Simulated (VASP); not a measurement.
# Adsorption of I2 on the (1 1 0) face of CaF2, part 5 of 11

Does I2 stick to the (1 1 0) face of CaF2, and does it stay whole? The molecule starts over a bridge site, tilted. The start is a cell from a database of measured crystal structures.

VASP 6.6.1, plane waves and PAW; the level of theory is named at each step.

So far. Step 4 (The free molecule): The run ended after 3 ionic steps, 0.047 eV below its first step, once the forces on the free atoms met EDIFFG = -0.03. Step 4 (The free molecule): Energy at zero smearing: -48.64423 eV.

**6. Going on with the relaxation**

Level of this step: r2SCAN; plane waves and PAW (Ca_pv, F, I) (VASP).

The relaxation goes on from its last finished geometry.

Contents of INCAR:

```
SYSTEM = Ca4IF8
PREC = Normal
ENCUT = 400
EDIFF = 1E-05
NELM = 120
ISMEAR = 0
SIGMA = 0.05
LREAL = Auto
ALGO = Normal
METAGGA = R2SCAN
LASPH = .TRUE.
LORBIT = 11
LWAVE = .FALSE.
LCHARG = .FALSE.
NCORE = 4
IBRION = 2
NSW = 70
ISIF = 2
EDIFFG = -0.05
POTIM = 0.25
MAXMIX = 40
IDIPOL = 3
LDIPOL = .TRUE.
DIPOL = 0.5 0.5 0.424
ISYM = 0
```

Contents of POSCAR:

```
Ca4IF8
1.0
    7.7251415845      0.0000000000      0.0000000000
    0.0000000000      5.4625000000      0.0000000000
    0.0000000000      0.0000000000     25.6649561883
Ca F I
8 16 2
Selective dynamics
Direct
    0.2500000000      0.5000000000      0.2902790900  F F F
    0.7500000000      0.5000000000      0.2902790900  F F F
    0.5000000000      0.0000000000      0.3655289900  F F F
    0.0000000000      0.0000000000      0.3655289900  F F F
    0.7510249546      0.5010624201      0.4425080397  T T T
    0.2505201903      0.4918426710      0.4437172769  T T T
    0.0046583547      0.9901071208      0.5107578997  T T T
    0.4957602696      0.9893983442      0.5115466150  T T T
    0.5000000000      0.7500000000      0.2902790900  F F F
    0.0000000000      0.7500000000      0.2902790900  F F F
    0.5000000000      0.2500000000      0.2902790900  F F F
    0.0000000000      0.2500000000      0.2902790900  F F F
    0.7500000000      0.2500000000      0.3655289900  F F F
    0.2500000000      0.2500000000      0.3655289900  F F F
    0.7500000000      0.7500000000      0.3655289900  F F F
    0.2500000000      0.7500000000      0.3655289900  F F F
    0.0011461277      0.7428764140      0.4404331772  T T T
    0.4990305585      0.7411652603      0.4395994810  T T T
    0.9998347385      0.2431859142      0.4404969524  T T T
    0.5032310850      0.2423586667      0.4409964403  T T T
    0.2503077121      0.2276192995      0.5152336044  T T T
    0.7589929276      0.2517680174      0.5176701958  T T T
    0.2511531947      0.7496836870      0.5165584645  T T T
    0.7506878716      0.7673346763      0.5147615979  T T T
    0.5892671438      0.0491940499      0.7116489900  T T T
    0.6879600209      0.2110151693      0.6168678623  T T T
```

Contents of KPOINTS:

```
Automatic mesh
0
Gamma
2 3 1
0 0 0
```

The projector-augmented-wave data sets are Ca_pv, F and I (PBE family, release 64).

Run with:

```console
mpirun -np 4 vasp_std
```

What it wrote:

```text
[... set-up lines as in an earlier step ...]
 entering main loop
       N       E                     dE             d eps       ncg     rms          rms(c)
DAV:   1     0.353703774603E+04    0.35370E+04   -0.58747E+04  1144   0.163E+03
DAV:   2     0.119803392864E+04   -0.23390E+04   -0.22554E+04  1000   0.543E+02
DAV:   3    -0.739807460387E+02   -0.12720E+04   -0.12354E+04  1440   0.307E+02
DAV:   4    -0.304515096995E+03   -0.23053E+03   -0.22955E+03  1404   0.163E+02
DAV:   5    -0.311090716274E+03   -0.65756E+01   -0.65542E+01  1392   0.374E+01    0.192E+01
DAV:   6    -0.253696863231E+03    0.57394E+02   -0.21655E+01  1472   0.294E+01    0.863E+00
DAV:   7    -0.253074334368E+03    0.62253E+00   -0.12636E+01  1504   0.150E+01    0.621E+00
DAV:   8    -0.253965975527E+03   -0.89164E+00   -0.11049E+01  1400   0.201E+01    0.625E+00
DAV:   9    -0.252813175367E+03    0.11528E+01   -0.50900E+00  1408   0.109E+01    0.845E-01
DAV:  10    -0.252795128850E+03    0.18047E-01   -0.52410E-01  1384   0.351E+00    0.584E-01
DAV:  11    -0.252766414248E+03    0.28715E-01   -0.47996E-02  1504   0.144E+00    0.409E-01
DAV:  12    -0.252753930516E+03    0.12484E-01   -0.49329E-02  1504   0.144E+00    0.221E-01
DAV:  13    -0.252755961968E+03   -0.20315E-02   -0.35472E-02  1392   0.939E-01    0.198E-01
DAV:  14    -0.252755966265E+03   -0.42962E-05   -0.47532E-03  1320   0.344E-01    0.169E-01
DAV:  15    -0.252759202523E+03   -0.32363E-02   -0.62028E-03  1440   0.409E-01    0.157E-01
DAV:  16    -0.252761134654E+03   -0.19321E-02   -0.28572E-03  1352   0.267E-01    0.142E-01
DAV:  17    -0.252761811116E+03   -0.67646E-03   -0.23045E-03  1432   0.309E-01    0.392E-02
DAV:  18    -0.252763142387E+03   -0.13313E-02   -0.63983E-04  1312   0.134E-01    0.441E-02
DAV:  19    -0.252764044947E+03   -0.90256E-03   -0.31540E-04  1224   0.119E-01    0.230E-02
DAV:  20    -0.252764690198E+03   -0.64525E-03   -0.37754E-04  1336   0.103E-01    0.274E-02
DAV:  21    -0.252765044558E+03   -0.35436E-03   -0.10239E-04  1248   0.547E-02    0.180E-02
DAV:  22    -0.252765296431E+03   -0.25187E-03   -0.55868E-05   968   0.333E-02    0.130E-02
DAV:  23    -0.252765431943E+03   -0.13551E-03   -0.96758E-06   720   0.211E-02    0.111E-02
DAV:  24    -0.252765477775E+03   -0.45832E-04   -0.20258E-05   720   0.327E-02    0.624E-03
DAV:  25    -0.252765491413E+03   -0.13639E-04   -0.14160E-05   664   0.232E-02    0.626E-03
DAV:  26    -0.252765500525E+03   -0.91111E-05   -0.79094E-06   632   0.191E-02
   1 F= -.25276550E+03 E0= -.25276550E+03  d E =-.252766E+03
 curvature:   0.00 expect dE= 0.000E+00 dE for cont linesearch  0.000E+00
 trial: gam= 0.00000 g(F)=  0.200E-02 g(S)=  0.000E+00 ort = 0.000E+00 (trialstep = 0.100E+01)
 search vector abs. value=  0.200E-02
 bond charge predicted
       N       E                     dE             d eps       ncg     rms          rms(c)
DAV:   1    -0.252766331356E+03   -0.83994E-03   -0.26618E-01  1088   0.194E+00    0.934E-02
DAV:   2    -0.252767167876E+03   -0.83652E-03   -0.11109E-02  1302   0.428E-01    0.492E-02
DAV:   3    -0.252767250703E+03   -0.82827E-04   -0.32710E-04  1328   0.821E-02    0.434E-02
DAV:   4    -0.252767253547E+03   -0.28438E-05   -0.37059E-05   864   0.382E-02
   2 F= -.25276725E+03 E0= -.25276725E+03  d E =-.175302E-02
[... from here on, the cycles between the ionic steps are left out ...]
   3 F= -.25276989E+03 E0= -.25276989E+03  d E =-.439228E-02
   4 F= -.25276742E+03 E0= -.25276742E+03  d E =-.191581E-02
   5 F= -.25277027E+03 E0= -.25277027E+03  d E =-.477166E-02
   6 F= -.25277161E+03 E0= -.25277161E+03  d E =-.133327E-02
   7 F= -.25277255E+03 E0= -.25277255E+03  d E =-.228047E-02
   8 F= -.25277358E+03 E0= -.25277358E+03  d E =-.103120E-02
   9 F= -.25277420E+03 E0= -.25277420E+03  d E =-.165201E-02
  10 F= -.25277514E+03 E0= -.25277514E+03  d E =-.933484E-03
  11 F= -.25277565E+03 E0= -.25277565E+03  d E =-.144275E-02
  12 F= -.25277633E+03 E0= -.25277633E+03  d E =-.678326E-03
  13 F= -.25277690E+03 E0= -.25277690E+03  d E =-.125756E-02
  14 F= -.25277720E+03 E0= -.25277720E+03  d E =-.154825E-02
 curvature: -13.76 expect dE=-0.573E-02 dE for cont linesearch -0.422E-05
 trial: gam= 0.52007 g(F)=  0.417E-03 g(S)=  0.000E+00 ort =-0.263E-04 (trialstep = 0.300E+01)
 search vector abs. value=  0.999E-03
 bond charge predicted
       N       E                     dE             d eps       ncg     rms          rms(c)
DAV:   1    -0.252776096632E+03    0.10944E-02   -0.42582E-01  1030   0.224E+00    0.128E-01
DAV:   2    -0.252778135869E+03   -0.20392E-02   -0.18135E-02  1212   0.494E-01    0.619E-02
DAV:   3    -0.252778093832E+03    0.42037E-04   -0.56394E-04  1356   0.146E-01    0.404E-02
DAV:   4    -0.252778029256E+03    0.64576E-04   -0.84673E-05  1242   0.591E-02    0.283E-02
DAV:   5    -0.252778091246E+03   -0.61991E-04   -0.43109E-05   914   0.799E-02    0.183E-02
DAV:   6    -0.252778134336E+03   -0.43089E-04   -0.73618E-05  1046   0.792E-02    0.126E-02
DAV:   7    -0.252778155655E+03   -0.21319E-04   -0.41296E-05   952   0.373E-02    0.121E-02
DAV:   8    -0.252778145029E+03    0.10626E-04   -0.11161E-05   610   0.216E-02    0.898E-03
DAV:   9    -0.252778170617E+03   -0.25589E-04   -0.61077E-06   624   0.186E-02    0.642E-03
DAV:  10    -0.252778151426E+03    0.19191E-04   -0.56134E-06   624   0.129E-02    0.571E-03
DAV:  11    -0.252778160676E+03   -0.92501E-05   -0.25870E-06   618   0.115E-02
  15 F= -.25277816E+03 E0= -.25277816E+03  d E =-.965020E-03
 trial-energy change:   -0.000965  1 .order   -0.001002   -0.001209   -0.000794
 step:   8.7471(harm=  8.7471)  dis= 0.02954  next Energy=  -252.778958 (dE=-0.176E-02)
 reached required accuracy - stopping structural energy minimisation
```

It took 21 min on 4 MPI ranks of Intel Xeon Platinum 8488C (Sapphire Rapids), shared host; peak memory 1 GiB; 85 min of CPU time.

OUTCAR, selected parts (step 6):

```text
   NELECT =     190.0000    total number of electrons

 dipolmoment           0.000000      0.000000      0.386195 electrons x Angstroem

 E-fermi :  -2.8073

 k-point     1 :       0.0000    0.0000    0.0000
  band No.  band energies     occupation
    ...
     91      -4.6850      2.00000
     92      -4.6341      2.00000
     93      -4.6151      2.00000
     94      -3.2702      2.00000
     95      -3.1088      2.00000
     96      -0.6573      0.00000
     97       1.2128      0.00000
     98       2.1289      0.00000
     99       2.2249      0.00000
    100       2.9838      0.00000
    ...

  Total      -28.7894809    -19.1004370    -19.9313038      0.0600362      0.3741263      0.0298644
  in kB      -42.5898384    -28.2563110    -29.4854572      0.0888148      0.5534653      0.0441800
  external PRESSURE =     -33.4438689 kB  Pullay stress =       0.0000000 kB

 POSITION                                       TOTAL-FORCE (eV/Angst)
 -----------------------------------------------------------------------------------
      1.93129      2.73125      7.45000        -0.001631      0.028490      1.396618
      5.79386      2.73125      7.45000         0.002505      0.003170      1.371805
      3.86257      0.00000      9.38129        -0.010753     -0.036008     -0.614492
      0.00000      0.00000      9.38129         0.018180     -0.031880     -0.654408
      5.79668      2.73894     11.35638        -0.004224     -0.003197      0.031201
      1.93513      2.69988     11.37990        -0.005600     -0.004726      0.014559
      0.02339      5.42028     13.10205        -0.006032     -0.000483      0.000242
      3.82988      5.41360     13.11869         0.009101     -0.004501     -0.002034
      3.86257      4.09688      7.45000         0.005140     -0.589828     -0.378245
      0.00000      4.09688      7.45000        -0.013365     -0.590859     -0.370101
      3.86257      1.36563      7.45000        -0.003872      0.593854     -0.374528
      0.00000      1.36563      7.45000        -0.003234      0.595205     -0.379926
      5.79386      1.36563      9.38129        -0.002783      0.151531     -0.056488
      1.93129      1.36563      9.38129         0.014071      0.127486      0.041929
      5.79386      4.09688      9.38129        -0.005317     -0.133788     -0.018664
      1.93129      4.09688      9.38129         0.015803     -0.146945     -0.061249
      0.01334      4.07087     11.27571         0.000439      0.002739      0.040259
      3.85391      4.07093     11.28650        -0.006846     -0.025079      0.002929
      7.70326      1.35474     11.31536         0.000514     -0.010995      0.000526
      3.89229      1.35006     11.32526        -0.007751      0.009506      0.002456
      1.92698      1.26219     13.21755        -0.010972     -0.017916     -0.005040
      5.81996      1.33926     13.30715         0.023874      0.008733     -0.017296
      1.92671      4.12255     13.22833        -0.006967     -0.014720      0.006832
      5.80211      4.17286     13.18684        -0.005457      0.030290      0.005332
      4.55597      0.37247     18.34417         0.007357      0.036004      0.005696
      5.30673      1.11930     15.85591        -0.002179      0.023920      0.012087
 -----------------------------------------------------------------------------------
    total drift:                               -0.010023     -0.005500     -0.014578

  FREE ENERGIE OF THE ION-ELECTRON SYSTEM (eV)
  ---------------------------------------------------
  free  energy   TOTEN  =      -252.7781606764 eV

  energy  without entropy=     -252.7781606764  energy(sigma->0) =     -252.77816068

 vacuum level on the upper side and lower side of the slab         3.272         1.638

[... 6 parts as in an earlier step ...]

[... 7 further parts left out ...]
```

Step by step:

| step | energy less that of the first step (eV) | largest force (eV/Å) |
| --- | --- | --- |
| 1 | 0.0000 | 0.1169 |
| 2 | -0.0018 | 0.0848 |
| 3 | -0.0044 | 0.0690 |
| 4 | -0.0019 | 0.1958 |
| 5 | -0.0048 | 0.1067 |
| 6 | -0.0061 | 0.0616 |
| 7 | -0.0071 | 0.0970 |
| 8 | -0.0081 | 0.0690 |
| 9 | -0.0087 | 0.0606 |
| 10 | -0.0096 | 0.0606 |
| 11 | -0.0101 | 0.0629 |
| 12 | -0.0108 | 0.0655 |
| 13 | -0.0114 | 0.0646 |
| 14 | -0.0117 | 0.0562 |
| 15 | -0.0127 | 0.0403 |

The atoms that moved most (Å):

| atom | dx | dy | dz | length |
| --- | --- | --- | --- | --- |
| I25 | 0.004 | 0.104 | 0.080 | 0.131 |
| F22 | -0.043 | -0.036 | 0.021 | 0.060 |
| F23 | -0.013 | 0.027 | -0.029 | 0.042 |
| I26 | -0.008 | -0.033 | 0.024 | 0.042 |
| F19 | -0.021 | 0.026 | 0.010 | 0.035 |
| F17 | 0.004 | 0.013 | -0.028 | 0.031 |
| F24 | 0.003 | -0.019 | -0.024 | 0.031 |
| F20 | 0.005 | 0.026 | 0.007 | 0.028 |

The relaxed structure:

```xyz
26
Lattice="7.7251 0.0000 0.0000 0.0000 5.4625 0.0000 0.0000 0.0000 25.6650" Properties=species:S:1:pos:R:3
Ca    1.9313    2.7313    7.4500
Ca    5.7939    2.7313    7.4500
Ca    3.8626    0.0000    9.3813
Ca    0.0000    0.0000    9.3813
Ca    5.7967    2.7389   11.3564
Ca    1.9351    2.6999   11.3799
Ca    0.0234    5.4203   13.1021
Ca    3.8299    5.4136   13.1187
F     3.8626    4.0969    7.4500
F     0.0000    4.0969    7.4500
F     3.8626    1.3656    7.4500
F     0.0000    1.3656    7.4500
F     5.7939    1.3656    9.3813
F     1.9313    1.3656    9.3813
F     5.7939    4.0969    9.3813
F     1.9313    4.0969    9.3813
F     0.0133    4.0709   11.2757
F     3.8539    4.0709   11.2865
F     7.7033    1.3547   11.3154
F     3.8923    1.3501   11.3253
F     1.9270    1.2622   13.2176
F     5.8200    1.3393   13.3072
F     1.9267    4.1226   13.2283
F     5.8021    4.1729   13.1868
I     4.5560    0.3725   18.3442
I     5.3067    1.1193   15.8559
```

Numbers from this step:

```yaml
electronic_cycles: 127
electrons: 190
free_energy_toten: -252.7782 eV
fermi_energy: -2.807 eV
dipole_moment: 0, 0, 0.3862 e·Å
gap_on_the_k_mesh: 2.452 eV
least_direct_gap_on_the_k_mesh: 2.452 eV
```

The run ended after 15 ionic steps, 0.013 eV below its first step, once the forces on the free atoms met EDIFFG = -0.05.

(Continued in part 6 of 11.)

[Lines on the potential files, build, host, timing and source positions are cut from VASP's logs without a mark.]

[Logs are printed without paths, hosts, clocks, repeated set-up lines and the standing remarks that a program may print on its own settings, such as how far it seeks lower states.]

[Hosts, paths, dates, database ids (printed as entryN), source tags and the programs' standing remarks are cut or masked in the printed files.]

[Runs that stopped without an error message from VASP are left out.]

[In band tables of VASP the shares of atoms and orbitals are scaled to a sum of 1 inside the atoms' spheres.]
